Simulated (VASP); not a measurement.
# Gap, carriers and strain in AgBr (F-43m), part 2 of 3

Wanted: where the band edges of AgBr lie, how heavy the carriers are and how strain moves the gap. The start is a computed cell from the Materials Project.

VASP 6.6.1, plane waves and PAW; the level of theory is named at each step.

So far, least gap on mesh and path (eV): step 3 (bands on a dense mesh, LDA) 0.812; step 5 (bands with spin-orbit coupling, LDA, spin-orbit coupling) 0.741.

## (8) Bands on the mesh of the strain series

The unstrained gap is taken on the mesh of the strained cells, so that mesh errors cancel.

INCAR

```
SYSTEM = AgBr
PREC = Accurate
ENCUT = 400
EDIFF = 1E-06
NELM = 100
ISMEAR = 0
SIGMA = 0.02
LREAL = .FALSE.
ALGO = Normal
GGA = CA
NBANDS = 21
LASPH = .TRUE.
LORBIT = 11
LWAVE = .FALSE.
LCHARG = .FALSE.
KPAR = 4
ISIF = 2
```

POSCAR

```
AgBr
1.0
    0.0000000000      3.1198960000      3.1198960000
    3.1198960000      0.0000000000      3.1198960000
    3.1198960000      3.1198960000      0.0000000000
Ag Br
1 1
Direct
    0.0000000000      0.0000000000      0.0000000000
    0.7500000000      0.7500000000      0.7500000000
```

KPOINTS

```
Automatic mesh
0
Gamma
8 8 8
0 0 0
```

KPOINTS_OPT

```
Line mode
16
Line-mode
Reciprocal
  0.00000000   0.00000000   0.00000000 GAMMA
  0.50000000   0.00000000   0.50000000 X

  0.50000000   0.00000000   0.50000000 X
  0.50000000   0.25000000   0.75000000 W

  0.50000000   0.25000000   0.75000000 W
  0.37500000   0.37500000   0.75000000 K

  0.37500000   0.37500000   0.75000000 K
  0.00000000   0.00000000   0.00000000 GAMMA

  0.00000000   0.00000000   0.00000000 GAMMA
  0.50000000   0.50000000   0.50000000 L

  0.50000000   0.50000000   0.50000000 L
  0.62500000   0.25000000   0.62500000 U

  0.62500000   0.25000000   0.62500000 U
  0.50000000   0.25000000   0.75000000 W

  0.50000000   0.25000000   0.75000000 W
  0.50000000   0.50000000   0.50000000 L

  0.50000000   0.50000000   0.50000000 L
  0.37500000   0.37500000   0.75000000 K

  0.62500000   0.25000000   0.62500000 U
  0.50000000   0.00000000   0.50000000 X
```

PAW data sets: Ag and Br (LDA family, release 64).

Command:

```bash
> mpirun -np 4 vasp_std
```

The job ended after 75 s (4 MPI ranks of AMD EPYC 7R43, shared host; peak memory 0.53 GiB; 4.9 min of CPU time).

Numbers from this step:

```
SCF cycles                        : 12
bands                             : 21
irreducible k-points              : 29
free energy (TOTEN)               : -6.279 eV
Fermi energy                      : 1.401 eV
pressure                          : -3.643 GPa
least gap on mesh and path        : 0.8122 eV
least direct gap on mesh and path : 0.8123 eV
```

Electronic bands along the path, in eV, zero at the valence-band top; v1 is the highest filled band, c1 the lowest empty one:

| point | v4 | v3 | v2 | v1 | c1 | c2 | c3 | c4 |
| --- | --- | --- | --- | --- | --- | --- | --- | --- |
| Γ | -2.46 | 0.00 | 0.00 | 0.00 | 0.81 | 7.06 | 7.06 | 7.06 |
| 0.47 of the way | -2.41 | -1.09 | -0.66 | -0.66 | 2.77 | 5.54 | 8.03 | 8.03 |
| X | -2.34 | -2.04 | -1.52 | -1.52 | 4.08 | 4.71 | 8.23 | 10.04 |
| 0.47 of the way | -2.33 | -2.20 | -1.67 | -1.36 | 4.56 | 4.87 | 8.09 | 8.63 |
| W | -2.25 | -2.17 | -1.92 | -1.24 | 5.09 | 5.62 | 6.94 | 7.89 |
| 0.53 of the way | -2.34 | -2.21 | -1.72 | -1.22 | 4.82 | 5.35 | 7.47 | 8.21 |
| K | -2.41 | -2.22 | -1.60 | -1.20 | 4.57 | 5.29 | 7.82 | 8.91 |
| 0.53 of the way | -2.43 | -1.40 | -0.82 | -0.28 | 2.81 | 6.16 | 7.06 | 7.63 |
| Γ | -2.46 | 0.00 | 0.00 | 0.00 | 0.81 | 7.06 | 7.06 | 7.06 |
| 0.47 of the way | -2.46 | -1.27 | -0.27 | -0.27 | 2.23 | 6.25 | 7.44 | 7.44 |
| L | -2.41 | -2.33 | -0.62 | -0.62 | 3.04 | 6.64 | 7.47 | 7.47 |
| 0.47 of the way | -2.42 | -2.27 | -1.10 | -0.81 | 3.80 | 6.16 | 7.15 | 7.92 |
| U | -2.41 | -2.22 | -1.60 | -1.20 | 4.57 | 5.29 | 7.82 | 8.91 |
| 0.47 of the way | -2.34 | -2.21 | -1.72 | -1.22 | 4.82 | 5.35 | 7.47 | 8.21 |
| W | -2.25 | -2.17 | -1.92 | -1.24 | 5.09 | 5.62 | 6.94 | 7.89 |
| 0.47 of the way | -2.41 | -2.23 | -1.33 | -0.93 | 4.21 | 6.00 | 6.87 | 8.32 |
| L | -2.41 | -2.33 | -0.62 | -0.62 | 3.04 | 6.64 | 7.47 | 7.47 |
| 0.47 of the way | -2.42 | -2.27 | -1.10 | -0.81 | 3.80 | 6.16 | 7.15 | 7.92 |
| K | -2.41 | -2.22 | -1.60 | -1.20 | 4.57 | 5.29 | 7.82 | 8.91 |
| jump to U | -2.41 | -2.22 | -1.60 | -1.20 | 4.57 | 5.29 | 7.82 | 8.91 |
| 0.53 of the way | -2.36 | -2.17 | -1.55 | -1.44 | 4.30 | 4.81 | 8.16 | 9.57 |
| X | -2.34 | -2.04 | -1.52 | -1.52 | 4.08 | 4.71 | 8.23 | 10.04 |

Of the projections kept (Ag, Br), the largest for each band there; the rest of the weight can lie on other orbitals:

| point | v4 | v3 | v2 | v1 | c1 | c2 | c3 | c4 |
| --- | --- | --- | --- | --- | --- | --- | --- | --- |
| Γ | Ag 1.00 | Ag 0.54 | Ag 0.54 | Ag 0.54 | Ag 0.71 | Ag 0.70 | Ag 0.70 | Ag 0.70 |
| X | Ag 1.00 | Ag 0.90 | Ag 0.70 | Ag 0.70 | Ag 0.73 | Ag 0.68 | Br 0.77 | Ag 0.56 |
| W | Ag 0.96 | Ag 0.99 | Ag 0.69 | Ag 0.76 | Ag 0.58 | Br 0.52 | Ag 0.70 | Br 0.71 |
| K | Ag 1.00 | Ag 0.98 | Ag 0.79 | Ag 0.66 | Ag 0.69 | Ag 0.52 | Br 0.70 | Ag 0.53 |
| Γ | Ag 1.00 | Ag 0.54 | Ag 0.54 | Ag 0.54 | Ag 0.71 | Ag 0.70 | Ag 0.70 | Ag 0.70 |
| L | Ag 1.00 | Ag 0.99 | Ag 0.58 | Ag 0.58 | Ag 0.73 | Br 0.72 | Ag 0.66 | Ag 0.66 |

The value for the least gap on mesh and path stays at 0.812 eV, as in step 3 (changed since: k-mesh 8×8×8 and points per path segment 16).

## (9) Strained cell, atoms relaxed, strain hydrostatic -0.5 %

Strain can move atoms inside the cell where symmetry leaves them free, so a relaxation comes before the gap is read.

INCAR: that of step 8 with these lines changed.

```diff
@@ -10,3 +10,3 @@
 GGA = CA
-NBANDS = 21
+NBANDS = 15
 LASPH = .TRUE.
@@ -16,2 +16,5 @@
 KPAR = 4
+IBRION = 2
+NSW = 30
 ISIF = 2
+EDIFFG = -0.003
```

POSCAR

```
AgBr
1.0
    0.0000000000      3.1042965200      3.1042965200
    3.1042965200      0.0000000000      3.1042965200
    3.1042965200      3.1042965200      0.0000000000
Ag Br
1 1
Direct
    0.0000000000      0.0000000000      0.0000000000
    0.7500000000      0.7500000000      0.7500000000
```

KPOINTS is that of step 8.

Command:

```bash
> mpirun -np 4 vasp_std
```

It took 17 s on 4 MPI ranks; peak memory 0.49 GiB; 63 s of CPU time.

The forces vanish from the start, and no atom moves.

Numbers from this step:

* bands: 15
* free energy (TOTEN): -6.298 eV
* Fermi energy: 1.482 eV
* pressure: -3.246 GPa
* gap on the k-mesh: 0.7962 eV
* least direct gap on the k-mesh: 0.7962 eV

## (10) Bands of the strained cell, strain hydrostatic -0.5 %

The gap is read at the strained, relaxed geometry.

INCAR: that of step 9 with these lines changed.

```diff
@@ -10,3 +10,3 @@
 GGA = CA
-NBANDS = 15
+NBANDS = 21
 LASPH = .TRUE.
@@ -16,5 +16,2 @@
 KPAR = 4
-IBRION = 2
-NSW = 30
 ISIF = 2
-EDIFFG = -0.003
```

POSCAR is that of step 9.

KPOINTS is that of step 9.

KPOINTS_OPT is that of step 8.

Command:

```bash
> mpirun -np 4 vasp_std
```

It took 82 s on 4 MPI ranks; peak memory 0.56 GiB.

Numbers from this step:

```
bands                             : 21
Fermi energy                      : 1.469 eV
least gap on mesh and path        : 0.7961 eV
least direct gap on mesh and path : 0.7962 eV
```

Electronic bands along the path, in eV, zero at the valence-band top; v1 is the highest filled band, c1 the lowest empty one:

| point | v4 | v3 | v2 | v1 | c1 | c2 | c3 | c4 |
| --- | --- | --- | --- | --- | --- | --- | --- | --- |
| Γ | -2.52 | 0.00 | 0.00 | 0.00 | 0.80 | 7.05 | 7.05 | 7.05 |
| 0.47 of the way | -2.46 | -1.11 | -0.68 | -0.68 | 2.78 | 5.52 | 8.03 | 8.03 |
| X | -2.39 | -2.09 | -1.57 | -1.57 | 4.05 | 4.73 | 8.26 | 10.10 |
| 0.47 of the way | -2.38 | -2.24 | -1.72 | -1.40 | 4.54 | 4.90 | 8.10 | 8.66 |
| W | -2.30 | -2.21 | -1.98 | -1.27 | 5.14 | 5.61 | 6.95 | 7.89 |
| 0.47 of the way | -2.38 | -2.25 | -1.80 | -1.25 | 4.91 | 5.38 | 7.39 | 8.15 |
| K | -2.46 | -2.27 | -1.64 | -1.23 | 4.57 | 5.30 | 7.85 | 8.93 |
| 0.53 of the way | -2.48 | -1.43 | -0.84 | -0.29 | 2.82 | 6.15 | 7.05 | 7.63 |
| Γ | -2.52 | 0.00 | 0.00 | 0.00 | 0.80 | 7.05 | 7.05 | 7.05 |
| 0.53 of the way | -2.52 | -1.51 | -0.34 | -0.34 | 2.44 | 6.21 | 7.47 | 7.47 |
| L | -2.47 | -2.38 | -0.64 | -0.64 | 3.03 | 6.67 | 7.46 | 7.46 |
| 0.53 of the way | -2.48 | -2.30 | -1.23 | -0.88 | 3.98 | 6.03 | 7.18 | 8.04 |
| U | -2.46 | -2.27 | -1.64 | -1.23 | 4.57 | 5.30 | 7.85 | 8.93 |
| 0.53 of the way | -2.38 | -2.25 | -1.80 | -1.25 | 4.91 | 5.38 | 7.39 | 8.15 |
| W | -2.30 | -2.21 | -1.98 | -1.27 | 5.14 | 5.61 | 6.95 | 7.89 |
| 0.53 of the way | -2.47 | -2.30 | -1.24 | -0.89 | 4.02 | 6.10 | 6.95 | 8.17 |
| L | -2.47 | -2.38 | -0.64 | -0.64 | 3.03 | 6.67 | 7.46 | 7.46 |
| 0.47 of the way | -2.48 | -2.32 | -1.13 | -0.83 | 3.81 | 6.16 | 7.17 | 7.92 |
| K | -2.46 | -2.27 | -1.64 | -1.23 | 4.57 | 5.30 | 7.85 | 8.93 |
| jump to U | -2.46 | -2.27 | -1.64 | -1.23 | 4.57 | 5.30 | 7.85 | 8.93 |
| 0.53 of the way | -2.41 | -2.22 | -1.59 | -1.48 | 4.27 | 4.84 | 8.18 | 9.63 |
| X | -2.39 | -2.09 | -1.57 | -1.57 | 4.05 | 4.73 | 8.26 | 10.10 |

Of the projections kept (Ag, Br), the largest for each band there; the rest of the weight can lie on other orbitals:

| point | v4 | v3 | v2 | v1 | c1 | c2 | c3 | c4 |
| --- | --- | --- | --- | --- | --- | --- | --- | --- |
| Γ | Ag 1.00 | Ag 0.54 | Ag 0.54 | Ag 0.54 | Ag 0.70 | Ag 0.70 | Ag 0.70 | Ag 0.70 |
| X | Ag 1.00 | Ag 0.90 | Ag 0.70 | Ag 0.70 | Ag 0.73 | Ag 0.68 | Br 0.77 | Ag 0.56 |
| W | Ag 0.96 | Ag 0.99 | Ag 0.70 | Ag 0.76 | Ag 0.58 | Br 0.52 | Ag 0.69 | Br 0.71 |
| K | Ag 1.00 | Ag 0.98 | Ag 0.80 | Ag 0.66 | Ag 0.69 | Ag 0.52 | Br 0.70 | Ag 0.52 |
| Γ | Ag 1.00 | Ag 0.54 | Ag 0.54 | Ag 0.54 | Ag 0.70 | Ag 0.70 | Ag 0.70 | Ag 0.70 |
| L | Ag 1.00 | Ag 0.99 | Ag 0.58 | Ag 0.58 | Ag 0.72 | Br 0.72 | Ag 0.65 | Ag 0.65 |

Between step 8 and this run (strain hydrostatic -0.5 %) the value for the least gap on mesh and path moves from 0.812 eV to 0.796 eV.

## (11) Strained cell, atoms relaxed, strain hydrostatic 0.5 %

INCAR: that of step 10 with these lines changed.

```diff
@@ -10,3 +10,3 @@
 GGA = CA
-NBANDS = 21
+NBANDS = 15
 LASPH = .TRUE.
@@ -16,2 +16,5 @@
 KPAR = 4
+IBRION = 2
+NSW = 30
 ISIF = 2
+EDIFFG = -0.003
```

POSCAR

```
AgBr
1.0
    0.0000000000      3.1354954800      3.1354954800
    3.1354954800      0.0000000000      3.1354954800
    3.1354954800      3.1354954800      0.0000000000
Ag Br
1 1
Direct
    0.0000000000      0.0000000000      0.0000000000
    0.7500000000      0.7500000000      0.7500000000
```

KPOINTS is that of step 10.

Command:

```bash
> mpirun -np 4 vasp_std
```

Wall time 12 s (4 MPI ranks); peak memory 0.49 GiB.

The forces vanish from the start, and no atom moves.

## (12) Bands of the strained cell, strain hydrostatic 0.5 %

INCAR: that of step 11 with these lines changed.

```diff
@@ -10,3 +10,3 @@
 GGA = CA
-NBANDS = 15
+NBANDS = 21
 LASPH = .TRUE.
@@ -16,5 +16,2 @@
 KPAR = 4
-IBRION = 2
-NSW = 30
 ISIF = 2
-EDIFFG = -0.003
```

POSCAR is that of step 11.

KPOINTS is that of step 11.

KPOINTS_OPT is that of step 10.

Command:

```bash
> mpirun -np 4 vasp_std
```

Run time: 57 s. Hardware: 4 MPI ranks; peak memory 0.56 GiB; 3.7 min of CPU time.

The run ends at a pressure of -4.00 GPa.

## (13) Strained cell, atoms relaxed, strain along x -0.5 %

INCAR: that of step 12 with these lines changed.

```diff
@@ -10,3 +10,3 @@
 GGA = CA
-NBANDS = 21
+NBANDS = 15
 LASPH = .TRUE.
@@ -16,2 +16,5 @@
 KPAR = 4
+IBRION = 2
+NSW = 30
 ISIF = 2
+EDIFFG = -0.003
```

POSCAR

```
AgBr
1.0
    0.0000000000      3.1198960000      3.1198960000
    3.1042965200      0.0000000000      3.1198960000
    3.1042965200      3.1198960000      0.0000000000
Ag Br
1 1
Direct
    0.0000000000      0.0000000000      0.0000000000
    0.7500000000      0.7500000000      0.7500000000
```

KPOINTS is that of step 12.

Command:

```bash
> mpirun -np 4 vasp_std
```

Wall time 30 s (4 MPI ranks); peak memory 0.53 GiB; 1.9 min of CPU time.

The run keeps the 8 symmetry operations of its start, so it cannot find a distortion of lower symmetry.

The forces vanish from the start, and no atom moves.

## (14) Bands of the strained cell, strain along x -0.5 %

INCAR: that of step 13 with these lines changed.

```diff
@@ -10,3 +10,3 @@
 GGA = CA
-NBANDS = 15
+NBANDS = 21
 LASPH = .TRUE.
@@ -16,5 +16,2 @@
 KPAR = 4
-IBRION = 2
-NSW = 30
 ISIF = 2
-EDIFFG = -0.003
```

POSCAR is that of step 13.

KPOINTS is that of step 13.

KPOINTS_OPT

```
Line mode
16
Line-mode
Reciprocal
  0.00000000   0.00000000   0.00000000 GAMMA
  0.50000000   0.00000000   0.50000000 X

  0.50000000   0.00000000   0.50000000 X
  0.75251888   0.25251888   0.50000000 Y

  0.75251888   0.25251888   0.50000000 Y
  0.75251888   0.37625944   0.37625944 S

  0.75251888   0.37625944   0.37625944 S
  0.00000000   0.00000000   0.00000000 GAMMA

  0.00000000   0.00000000   0.00000000 GAMMA
  0.00000000  -0.50000000  -0.50000000 Z

  0.00000000  -0.50000000  -0.50000000 Z
  0.24748112  -0.37625944  -0.37625944 S1

  0.24748112  -0.37625944  -0.37625944 S1
  0.50000000   0.00000000   0.00000000 N

  0.50000000   0.00000000   0.00000000 N
  0.50000000  -0.25000000   0.25000000 P

  0.50000000  -0.25000000   0.25000000 P
  0.24748112  -0.50000000  -0.25251888 Y1

  0.24748112  -0.50000000  -0.25251888 Y1
  0.00000000  -0.50000000  -0.50000000 Z

  0.50000000   0.00000000   0.50000000 X
  0.50000000  -0.25000000   0.25000000 P
```

Command:

```bash
> mpirun -np 4 vasp_std
```

Wall time 1.8 min (4 MPI ranks); peak memory 0.69 GiB.

The run ends at a pressure of -3.51 GPa.

## (15) Strained cell, atoms relaxed, strain along x 0.5 %

INCAR: that of step 14 with these lines changed.

```diff
@@ -10,3 +10,3 @@
 GGA = CA
-NBANDS = 21
+NBANDS = 15
 LASPH = .TRUE.
@@ -16,2 +16,5 @@
 KPAR = 4
+IBRION = 2
+NSW = 30
 ISIF = 2
+EDIFFG = -0.003
```

POSCAR

```
AgBr
1.0
    0.0000000000      3.1198960000      3.1198960000
    3.1354954800      0.0000000000      3.1198960000
    3.1354954800      3.1198960000      0.0000000000
Ag Br
1 1
Direct
    0.0000000000      0.0000000000      0.0000000000
    0.7500000000      0.7500000000      0.7500000000
```

KPOINTS is that of step 14.

Command:

```bash
> mpirun -np 4 vasp_std
```

It took 28 s on 4 MPI ranks; peak memory 0.56 GiB.

The forces vanish from the start, and no atom moves.

## (16) Bands of the strained cell, strain along x 0.5 %

INCAR: that of step 15 with these lines changed.

```diff
@@ -10,3 +10,3 @@
 GGA = CA
-NBANDS = 15
+NBANDS = 21
 LASPH = .TRUE.
@@ -16,5 +16,2 @@
 KPAR = 4
-IBRION = 2
-NSW = 30
 ISIF = 2
-EDIFFG = -0.003
```

POSCAR is that of step 15.

KPOINTS is that of step 15.

KPOINTS_OPT

```
Line mode
16
Line-mode
Reciprocal
  0.00000000   0.00000000   0.00000000 GAMMA
 -0.50000000  -0.50000000   0.00000000 X

 -0.50000000  -0.50000000   0.00000000 X
 -0.74751863  -0.50000000  -0.24751863 Y

 -0.74751863  -0.50000000  -0.24751863 Y
 -0.74751863  -0.37375931  -0.37375931 S

 -0.74751863  -0.37375931  -0.37375931 S
  0.00000000   0.00000000   0.00000000 GAMMA

  0.00000000   0.00000000   0.00000000 GAMMA
  0.00000000   0.50000000   0.50000000 Z

  0.00000000   0.50000000   0.50000000 Z
 -0.25248137   0.37375931   0.37375931 S1

 -0.25248137   0.37375931   0.37375931 S1
 -0.50000000   0.00000000   0.00000000 N

 -0.50000000   0.00000000   0.00000000 N
 -0.50000000  -0.25000000   0.25000000 P

 -0.50000000  -0.25000000   0.25000000 P
 -0.25248137   0.24751863   0.50000000 Y1

 -0.25248137   0.24751863   0.50000000 Y1
  0.00000000   0.50000000   0.50000000 Z

 -0.50000000  -0.50000000   0.00000000 X
 -0.50000000  -0.25000000   0.25000000 P
```

Command:

```bash
> mpirun -np 4 vasp_std
```

Wall time 1.7 min (4 MPI ranks); peak memory 0.68 GiB.

Electronic bands along the path, in eV, zero at the valence-band top; v1 is the highest filled band, c1 the lowest empty one:

| point | v4 | v3 | v2 | v1 | c1 | c2 | c3 | c4 |
| --- | --- | --- | --- | --- | --- | --- | --- | --- |
| Γ | -2.44 | -0.01 | 0.00 | 0.00 | 0.82 | 7.06 | 7.06 | 7.06 |
| 0.47 of the way | -2.40 | -1.08 | -0.67 | -0.65 | 2.77 | 5.53 | 8.00 | 8.03 |
| X | -2.33 | -2.03 | -1.52 | -1.51 | 4.09 | 4.69 | 8.23 | 9.98 |
| 0.47 of the way | -2.32 | -2.18 | -1.66 | -1.35 | 4.56 | 4.85 | 8.09 | 8.66 |
| Y | -2.24 | -2.16 | -1.91 | -1.23 | 5.08 | 5.63 | 6.95 | 7.89 |
| 0.53 of the way | -2.33 | -2.20 | -1.71 | -1.20 | 4.83 | 5.37 | 7.43 | 8.21 |
| S | -2.40 | -2.21 | -1.59 | -1.18 | 4.58 | 5.30 | 7.78 | 8.89 |
| 0.47 of the way | -2.40 | -1.58 | -0.99 | -0.37 | 3.15 | 6.15 | 6.87 | 7.74 |
| Γ | -2.44 | -0.01 | 0.00 | 0.00 | 0.82 | 7.06 | 7.06 | 7.06 |
| 0.53 of the way | -2.38 | -1.24 | -0.81 | -0.81 | 3.08 | 5.33 | 8.30 | 8.30 |
| Z | -2.33 | -2.04 | -1.51 | -1.51 | 4.10 | 4.71 | 8.20 | 10.02 |
| 0.53 of the way | -2.35 | -2.20 | -1.55 | -1.41 | 4.36 | 4.86 | 8.10 | 9.44 |
| S1 | -2.40 | -2.21 | -1.59 | -1.18 | 4.58 | 5.30 | 7.78 | 8.89 |
| 0.47 of the way | -2.41 | -2.24 | -1.20 | -0.84 | 3.95 | 6.04 | 7.14 | 8.05 |
| N | -2.40 | -2.32 | -0.62 | -0.62 | 3.04 | 6.63 | 7.45 | 7.48 |
| 0.47 of the way | -2.40 | -2.24 | -1.20 | -0.87 | 3.99 | 6.10 | 6.92 | 8.15 |
| P | -2.23 | -2.15 | -1.89 | -1.24 | 5.07 | 5.62 | 6.91 | 7.89 |
| 0.47 of the way | -2.39 | -2.21 | -1.59 | -1.19 | 4.56 | 5.27 | 7.82 | 8.79 |
| Y1 | -2.24 | -2.16 | -1.91 | -1.23 | 5.08 | 5.63 | 6.95 | 7.89 |
| 0.53 of the way | -2.32 | -2.19 | -1.66 | -1.35 | 4.59 | 4.87 | 8.06 | 8.60 |
| Z | -2.33 | -2.04 | -1.51 | -1.51 | 4.10 | 4.71 | 8.20 | 10.02 |
| jump to X | -2.33 | -2.03 | -1.52 | -1.51 | 4.09 | 4.69 | 8.23 | 9.98 |
| 0.47 of the way | -2.32 | -2.17 | -1.65 | -1.36 | 4.57 | 4.85 | 8.09 | 8.58 |
| P | -2.23 | -2.15 | -1.89 | -1.24 | 5.07 | 5.62 | 6.91 | 7.89 |

Of the projections kept (Ag, Br), the largest for each band there; the rest of the weight can lie on other orbitals:

| point | v4 | v3 | v2 | v1 | c1 | c2 | c3 | c4 |
| --- | --- | --- | --- | --- | --- | --- | --- | --- |
| Γ | Ag 1.00 | Ag 0.54 | Ag 0.54 | Ag 0.54 | Ag 0.71 | Ag 0.70 | Ag 0.70 | Ag 0.70 |
| X | Ag 1.00 | Ag 0.90 | Ag 0.70 | Ag 0.70 | Ag 0.73 | Ag 0.68 | Br 0.77 | Ag 0.56 |
| Y | Ag 0.96 | Ag 0.99 | Ag 0.69 | Ag 0.76 | Ag 0.58 | Br 0.52 | Ag 0.70 | Br 0.72 |
| S | Ag 1.00 | Ag 0.98 | Ag 0.79 | Ag 0.66 | Ag 0.68 | Ag 0.52 | Br 0.69 | Ag 0.53 |
| Γ | Ag 1.00 | Ag 0.54 | Ag 0.54 | Ag 0.54 | Ag 0.71 | Ag 0.70 | Ag 0.70 | Ag 0.70 |
| Z | Ag 1.00 | Ag 0.90 | Ag 0.70 | Ag 0.70 | Ag 0.73 | Ag 0.68 | Br 0.77 | Ag 0.56 |

For the least gap on mesh and path, step 8 gave 0.812 eV; this run, with strain along x 0.5 %, gives 0.815 eV.

## (17) Deformation of the gap

This step: gap under strain, LDA; plane waves and PAW (VASP 6.6.1).

The slopes are differences of the gaps above.

No new run; the numbers come from the runs before.

Linear strain along the axis, or along all three, without spin-orbit coupling; gaps are the least on mesh and path; a direction without two finished runs is left out; the two slopes differ by curvature, or where strain splits an edge or moves it to another point. Gap under strain:

| strain | gap at -0.5 % (eV) | gap unstrained (eV) | gap at +0.5 % (eV) | slope under compression (eV per unit strain) | slope under tension (eV per unit strain) |
| --- | --- | --- | --- | --- | --- |
| hydrostatic | 0.7961 | 0.8122 | 0.8287 | 3.22 | 3.3 |
| along x | 0.8018 | 0.8122 | 0.8152 | 2.08 | 0.6 |

## (18) Orbitals for bands with HSE06

This step: PBE; plane waves and PAW (Ag, Br) (VASP 6.6.1).

The hybrid starts from PBE orbitals, which saves many expensive cycles.

INCAR

```
SYSTEM = AgBr
PREC = Accurate
ENCUT = 400
EDIFF = 1E-05
NELM = 100
ISMEAR = 0
SIGMA = 0.02
LREAL = .FALSE.
ALGO = Normal
GGA = PE
NBANDS = 15
LASPH = .TRUE.
LORBIT = 11
LWAVE = .TRUE.
LCHARG = .FALSE.
KPAR = 4
```

POSCAR

```
AgBr
1.0
    0.0000000000      3.1198960000      3.1198960000
    3.1198960000      0.0000000000      3.1198960000
    3.1198960000      3.1198960000      0.0000000000
Ag Br
1 1
Direct
    0.0000000000      0.0000000000      0.0000000000
    0.7500000000      0.7500000000      0.7500000000
```

KPOINTS

```
Automatic mesh
0
Gamma
4 4 4
0 0 0
```

Command:

```bash
> mpirun -np 4 vasp_std
```

Wall time 9.2 s (4 MPI ranks); peak memory 0.51 GiB.

The PAW data sets were made with LDA, a small mismatch for this functional.

A gap read on the k-mesh alone can miss the band edges.

This step gave:

```yaml
bands: 15
irreducible_k_points: 8
symmetry_operations: 24
free_energy_toten: -5.047 eV
fermi_energy: 1.705 eV
pressure: 0.9060 GPa
gap_on_the_k_mesh: 1.095 eV
least_direct_gap_on_the_k_mesh: 1.095 eV
```

At this level the gap is 1.10 eV on the k-mesh of the self-consistent run, which can miss the band edges.

[end of part 2 of 3]

[Lines on the potential files, build, host, timing and source positions are cut from VASP's logs without a mark.]

[Logs are printed without paths, hosts, clocks, repeated set-up lines and the standing remarks that a program may print on its own settings, such as how far it seeks lower states.]

[Hosts, paths, dates, database ids (printed as entryN), source tags and the programs' standing remarks are cut or masked in the printed files.]

[In band tables of VASP the shares of atoms and orbitals are scaled to a sum of 1 inside the atoms' spheres.]

[Gaps and slopes under strain along one axis are those of the sampled path and mesh points; where strain splits equal valleys, another of them can be the edge.]
